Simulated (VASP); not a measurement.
# K3Na (Fm-3m) in VASP: vibrations by perturbation theory with PBEsol

Aim: the vibrations by perturbation theory of K3Na with PBEsol.

Everything below comes from runs of VASP 6.6.1. Logs are shortened: lines on timing, memory, paths and dates and some standing lists are left out, and cuts for length are marked.

### Step 1. The cell of the first run

The structure is cubic, space group Fm-3m (No. 225). Conventional cell: a = 10.145 Å, b = 10.145 Å, c = 10.145 Å, α = 90.00°, β = 90.00°, γ = 90.00°. Within 5.8 Å of K (site symmetry -43m) lie 10 K at 4.39 to 5.07 Å and 4 Na at 4.39 Å. Within 5.8 Å of K (site symmetry m-3m) lie 8 K at 4.39 Å and 6 Na at 5.07 Å. Na (site symmetry m-3m) has 14 K at 4.39 to 5.07 Å within 5.8 Å.

### Step 2. Vibrations by perturbation theory, PBEsol

Contents of INCAR:

```
PREC     = Accurate       # precision mode
ENCUT    = 520            # plane-wave cutoff, eV
EDIFF    = 1E-8           # SCF threshold, eV
ISMEAR   = 1              # smearing method
SIGMA    = 0.15           # smearing width, eV
LREAL    = False          # projectors in reciprocal space
LASPH    = True           # aspherical terms in the spheres
NELM     = 60             # most SCF steps
ALGO     = Normal         # electronic algorithm
ISIF     = 2              # what is computed and relaxed
LWAVE    = False          # write WAVECAR
LCHARG   = False          # write CHGCAR
GGA      = PS             # functional
NBANDS   = 25             # bands
IBRION   = 8              # ionic algorithm
NSW      = 1              # ionic steps
```

Contents of KPOINTS:

```
Automatic mesh
0
Gamma
  6 6 6
```

Contents of POSCAR:

```
K3Na
1.0
    0.0000000000      5.0726900000      5.0726900000
    5.0726900000      0.0000000000      5.0726900000
    5.0726900000      5.0726900000      0.0000000000
K Na
3 1
Direct
    0.2500000000      0.2500000000      0.2500000000
    0.7500000000      0.7500000000      0.7500000000
    0.5000000000      0.5000000000      0.5000000000
    0.0000000000      0.0000000000      0.0000000000
```

Potentials or basis: VASP PAW PBE potentials, release 64 (K_sv, Na_pv).

Command:

```bash
$ cat potpaw_PBE.64/K_sv/POTCAR potpaw_PBE.64/Na_pv/POTCAR > POTCAR
$ mpirun -np 1 vasp_std > vasp.out
```

OUTCAR:

```text
PREC = Accurate
   ENCUT = 520
   EDIFF = 1E-8
   ISMEAR = 1
   LREAL = False
   LASPH = True
   NELM = 60
   ISIF = 2
   GGA = PS
   IBRION = 8
   NSW = 1

 ion  position               nearest neighbor table
   1  0.250  0.250  0.250-
   2  0.750  0.750  0.750-
   3  0.500  0.500  0.500-
   4  0.000  0.000  0.000-

  LATTYP: Found a face centered cubic cell.
 ALAT       =    10.1453800000

  Lattice vectors:

 A1 = (   0.0000000000,   5.0726900000,   5.0726900000)
 A2 = (   5.0726900000,   0.0000000000,   5.0726900000)
 A3 = (   5.0726900000,   5.0726900000,   0.0000000000)

Analysis of symmetry for initial positions (statically):
=====================================================================
 Subroutine PRICEL returns:
 Original cell was already a primitive cell.

 Routine SETGRP: Setting up the symmetry group for a
 face centered cubic supercell.

 Subroutine GETGRP returns: Found 48 space group operations
 (whereof 48 operations were pure point group operations)
 out of a pool of 48 trial point group operations.

The static configuration has the point symmetry O_h .

Analysis of symmetry for dynamics (positions and initial velocities):
=====================================================================
 Subroutine PRICEL returns:
 Original cell was already a primitive cell.

 Routine SETGRP: Setting up the symmetry group for a
 face centered cubic supercell.

 Subroutine GETGRP returns: Found 48 space group operations
 (whereof 48 operations were pure point group operations)
 out of a pool of 48 trial point group operations.

The dynamic configuration has the point symmetry O_h .

 Subroutine INISYM returns: Found 48 space group operations
 (whereof 48 operations are pure point group operations),
 and found     1 'primitive' translations

----------------------------------------------------------------------------------------

                                     Primitive cell

  volume of cell :     261.0628

  direct lattice vectors                    reciprocal lattice vectors
     0.000000000  5.072690000  5.072690000    -0.098567032  0.098567032  0.098567032
     5.072690000  0.000000000  5.072690000     0.098567032 -0.098567032  0.098567032
     5.072690000  5.072690000  0.000000000     0.098567032  0.098567032 -0.098567032

  length of vectors
     7.173866996  7.173866996  7.173866996     0.170723108  0.170723108  0.170723108

  position of ions in fractional coordinates (direct lattice)
     0.250000000  0.250000000  0.250000000
     0.750000000  0.750000000  0.750000000
     0.500000000  0.500000000  0.500000000
     0.000000000  0.000000000  0.000000000

  ion indices of the primitive-cell ions
   primitive index   ion index
                 1           1
                 2           2
                 3           3
                 4           4

----------------------------------------------------------------------------------------

 KPOINTS: Automatic mesh

Automatic generation of k-mesh.
 Grid dimensions read from file:
 generate k-points for:    6    6    6

 Generating k-lattice:

  Cartesian coordinates                     Fractional coordinates (reciprocal lattice)
    -0.016427839  0.016427839  0.016427839     0.166666667  0.000000000  0.000000000
     0.016427839 -0.016427839  0.016427839     0.000000000  0.166666667  0.000000000
     0.016427839  0.016427839 -0.016427839     0.000000000  0.000000000  0.166666667

  Length of vectors
     0.028453851  0.028453851  0.028453851

  Shift w.r.t. Gamma in fractional coordinates (k-lattice)
[... 57 lines left out ...]
   EFERMI =   0.00;   METHOD = LEGACY
   ISMEAR =     1;   SIGMA  =   0.15  broadening in eV -4-tet -1-fermi 0-gaus
   EFERMI_NEDOS =   21; number of points for ismear=-14 and -15
   IALGO  =     38    algorithm
   IMIX   =      4    mixing-type and parameters
     AMIX     =   0.40;   BMIX     =  1.00
     AMIX_MAG =   1.60;   BMIX_MAG =  1.00
  volume/ion in A,a.u.               =      65.27       440.43
  Fermi-wavevector in a.u.,A,eV,Ry     =   0.829824  1.568141  9.369086  0.688608
  Thomas-Fermi vector in A             =   1.942437
   LORBIT       =      0    0 simple, 1 ext, 2 COOP (PROOUT), +10 PAW based schemes
   GGA     = PS    functional components
   LHFCALC =     F    Hartree Fock is set to
   AEXX    =    0.0000 exact exchange contribution
   IVDW    =     0    specifies the selected vdW correction
   LEPSILON=     F    determine dielectric tensor
   LRPA    =     F    only Hartree local field effects (RPA)
 non-spin polarized calculation
 Methfessel and Paxton  Order N= 1 SIGMA  =   0.15
  energy-cutoff  :      520.00
  volume of cell :      261.06
 maximum number of plane-waves:      7046
 NGX is ok and might be reduce to    54
   NGX = 27   NGY = 27   NGZ = 27

--------------------------------------- Ionic step        1  -------------------------------------------

 number of electron      34.0000003 magnetization

 Free energy of the ion-electron system (eV)
  ---------------------------------------------------
  ext. energy  EPLUGINS =         0.00000000
  ---------------------------------------------------
  free energy    TOTEN  =        -4.70641461 eV

  energy without entropy =       -4.70308015  energy(sigma->0) =       -4.70530312

 E-fermi :  -0.1406     XC(G=0):  -5.7985

 val. band max:       -0.1836017789   @ k =  -0.3333   0.5000   0.1667
 cond. band min:      -0.0834649818   @ k =  -0.3333   0.3333   0.1667
 fundamental gap:      0.1001367971
 Fermi energy:        -0.1406397444

 k-point     1 :       0.0000    0.0000    0.0000
  band No.  band energies     occupation
      1     -32.1723      2.00000
      2     -32.0820      2.00000
      3     -32.0810      2.00000
      4     -25.1940      2.00000
      5     -25.1940      2.00000
      6     -25.1940      2.00000
[... 437 lines left out ...]
     24       3.2892      0.00000
     25       3.4630      0.00000

------------------------ aborting loop because EDIFF is reached ----------------------------------------

  FORCE on cell =-STRESS in cart. coord.  units (eV):
  Direction    XX          YY          ZZ          XY          YZ          ZX
  --------------------------------------------------------------------------------------
  -------------------------------------------------------------------------------------
  Total       -0.4477429     -0.4477429     -0.4477429      0.0000000     -0.0000000      0.0000000
  in kB       -2.7478582     -2.7478582     -2.7478582      0.0000000     -0.0000000      0.0000000
  external PRESSURE =      -2.7478582 kB  Pullay stress =       0.0000000 kB

 VOLUME and BASIS-vectors are now :
 -----------------------------------------------------------------------------
  energy-cutoff  :      520.00
  volume of cell :      261.06
      direct lattice vectors                 reciprocal lattice vectors
     0.000000000  5.072690000  5.072690000    -0.098567032  0.098567032  0.098567032
     5.072690000  0.000000000  5.072690000     0.098567032 -0.098567032  0.098567032
     5.072690000  5.072690000  0.000000000     0.098567032  0.098567032 -0.098567032

 POSITION                                       TOTAL-FORCE (eV/Angst)
 -----------------------------------------------------------------------------------
      2.53634      2.53634      2.53634         0.000000     -0.000000     -0.000000
      7.60903      7.60903      7.60903        -0.000000      0.000000     -0.000000
      5.07269      5.07269      5.07269         0.000000      0.000000      0.000000
      0.00000      0.00000      0.00000         0.000000      0.000000      0.000000
 -----------------------------------------------------------------------------------
    total drift:                                0.000000      0.000000      0.000000

  FREE ENERGIE OF THE ION-ELECTRON SYSTEM (eV)
  ---------------------------------------------------
  free  energy   TOTEN  =        -4.7064146050 eV

  energy  without entropy=       -4.7030801514  energy(sigma->0) =       -4.70530312

[... ionic steps 2 to 12 ...]

--------------------------------------- Ionic step       13  -------------------------------------------

 Free energy of the ion-electron system (eV)
  ---------------------------------------------------
  ---------------------------------------------------
  free energy    TOTEN  =        -0.16312203 eV

  energy without entropy =       -0.16312203

------------------------ aborting loop because EDIFF is reached ----------------------------------------

 INTERNAL STRAIN TENSOR  FOR ION    4  DIRECTION 1   (eV/Angst):
 -----------------------------------------------------------------------------
    -0.01035  0.00000  0.00000
     0.00000  0.00520 -0.00000
     0.00000 -0.00000  0.00520

 INTERNAL STRAIN TENSOR FOR ION    4 for displacements in x,y,z  (eV/Angst):
          X           Y           Z          XY          YZ          ZX
  --------------------------------------------------------------------------------
  x     0.00000     0.00000     0.00000     0.00000     0.00000     0.00000
  y     0.00000     0.00000     0.00000     0.00000     0.00000     0.00000
  z     0.00000     0.00000     0.00000     0.00000     0.00000     0.00000

 SECOND DERIVATIVES (NOT SYMMETRIZED)
 ------------------------------------
               1X          1Y          1Z          2X          2Y          2Z          3X          3Y          3Z          4X          4Y          4Z
  1X    -0.476440    0.000000    0.000000    0.094671    0.000000    0.000000    0.237922    0.000000    0.000000    0.143846    0.000000    0.000000
  1Y     0.000000   -0.476440    0.000000    0.000000    0.094671    0.000000    0.000000    0.237922    0.000000    0.000000    0.143846    0.000000
  1Z     0.000000    0.000000   -0.476440    0.000000    0.000000    0.094671    0.000000    0.000000    0.237922    0.000000    0.000000    0.143846
  2X     0.094671    0.000000    0.000000   -0.476440    0.000000    0.000000    0.237922    0.000000    0.000000    0.143846    0.000000    0.000000
  2Y     0.000000    0.094671    0.000000    0.000000   -0.476440    0.000000    0.000000    0.237922    0.000000    0.000000    0.143846    0.000000
  2Z     0.000000    0.000000    0.094671    0.000000    0.000000   -0.476440    0.000000    0.000000    0.237922    0.000000    0.000000    0.143846
  3X     0.238363    0.000000    0.000000    0.238363    0.000000    0.000000   -0.478340    0.000000    0.000000    0.001614    0.000000    0.000000
  3Y     0.000000    0.238363    0.000000    0.000000    0.238363    0.000000    0.000000   -0.478340    0.000000    0.000000    0.001614    0.000000
  3Z     0.000000    0.000000    0.238363    0.000000    0.000000    0.238363    0.000000    0.000000   -0.478340    0.000000    0.000000    0.001614
  4X     0.136873    0.000000    0.000000    0.136873    0.000000    0.000000   -0.004704    0.000000    0.000000   -0.269042    0.000000    0.000000
  4Y     0.000000    0.136873    0.000000    0.000000    0.136873    0.000000    0.000000   -0.004704    0.000000    0.000000   -0.269042    0.000000
  4Z     0.000000    0.000000    0.136873    0.000000    0.000000    0.136873    0.000000    0.000000   -0.004704    0.000000    0.000000   -0.269042

 Eigenvectors and eigenvalues of the dynamical matrix
 ----------------------------------------------------

   1 f  =    2.311140 THz    14.521321 2PiTHz   77.091334 cm-1     9.558103 meV
             X         Y         Z           dx          dy          dz
      2.536345  2.536345  2.536345     0.361772    0.269418    0.140809
      7.609035  7.609035  7.609035     0.361772    0.269418    0.140809
      5.072690  5.072690  5.072690    -0.459882   -0.342482   -0.178995
      0.000000  0.000000  0.000000    -0.335983   -0.250212   -0.130771
[... 71 lines left out ...]
  12 f/i=    0.026602 THz     0.167147 2PiTHz    0.887354 cm-1     0.110018 meV
             X         Y         Z           dx          dy          dz
      2.536345  2.536345  2.536345     0.332477   -0.407289    0.005840
      7.609035  7.609035  7.609035     0.332477   -0.407289    0.005840
      5.072690  5.072690  5.072690     0.329856   -0.404079    0.005794
      0.000000  0.000000  0.000000     0.264496   -0.324012    0.004646

--------------------------------------------------------------------------------------------------------

 ELASTIC MODULI CONTR FROM IONIC RELAXATION (kBar)
 Direction    XX          YY          ZZ          XY          YZ          ZX
 --------------------------------------------------------------------------------
 XX          -0.0000      0.0000      0.0000     -0.0000      0.0000      0.0000
 YY           0.0000     -0.0000     -0.0000     -0.0000     -0.0000     -0.0000
 ZZ           0.0000     -0.0000     -0.0000     -0.0000     -0.0000     -0.0000
 XY          -0.0000     -0.0000     -0.0000     -2.7364      0.0000     -0.0000
 YZ           0.0000     -0.0000     -0.0000      0.0000     -2.7364      0.0000
 ZX           0.0000     -0.0000     -0.0000     -0.0000      0.0000     -2.7364
 --------------------------------------------------------------------------------
```

It took 22 min on 1 thread of Intel Xeon 6975P-C (Granite Rapids), shared host; peak memory 0.93 GiB.

Results:

| Quantity | Value |
| --- | --- |
| Highest phonon frequency at Γ | 77 cm⁻¹ |

Phonon frequencies in cm⁻¹ (negative: imaginary):
| q point | frequencies |
| --- | --- |
| (0.000, 0.000, 0.000) | -1 -1 -1 57 57 57 63 63 63 77 77 77 |

Caveat: the PAW data sets were made with another functional, which shifts forces and pressure a little.
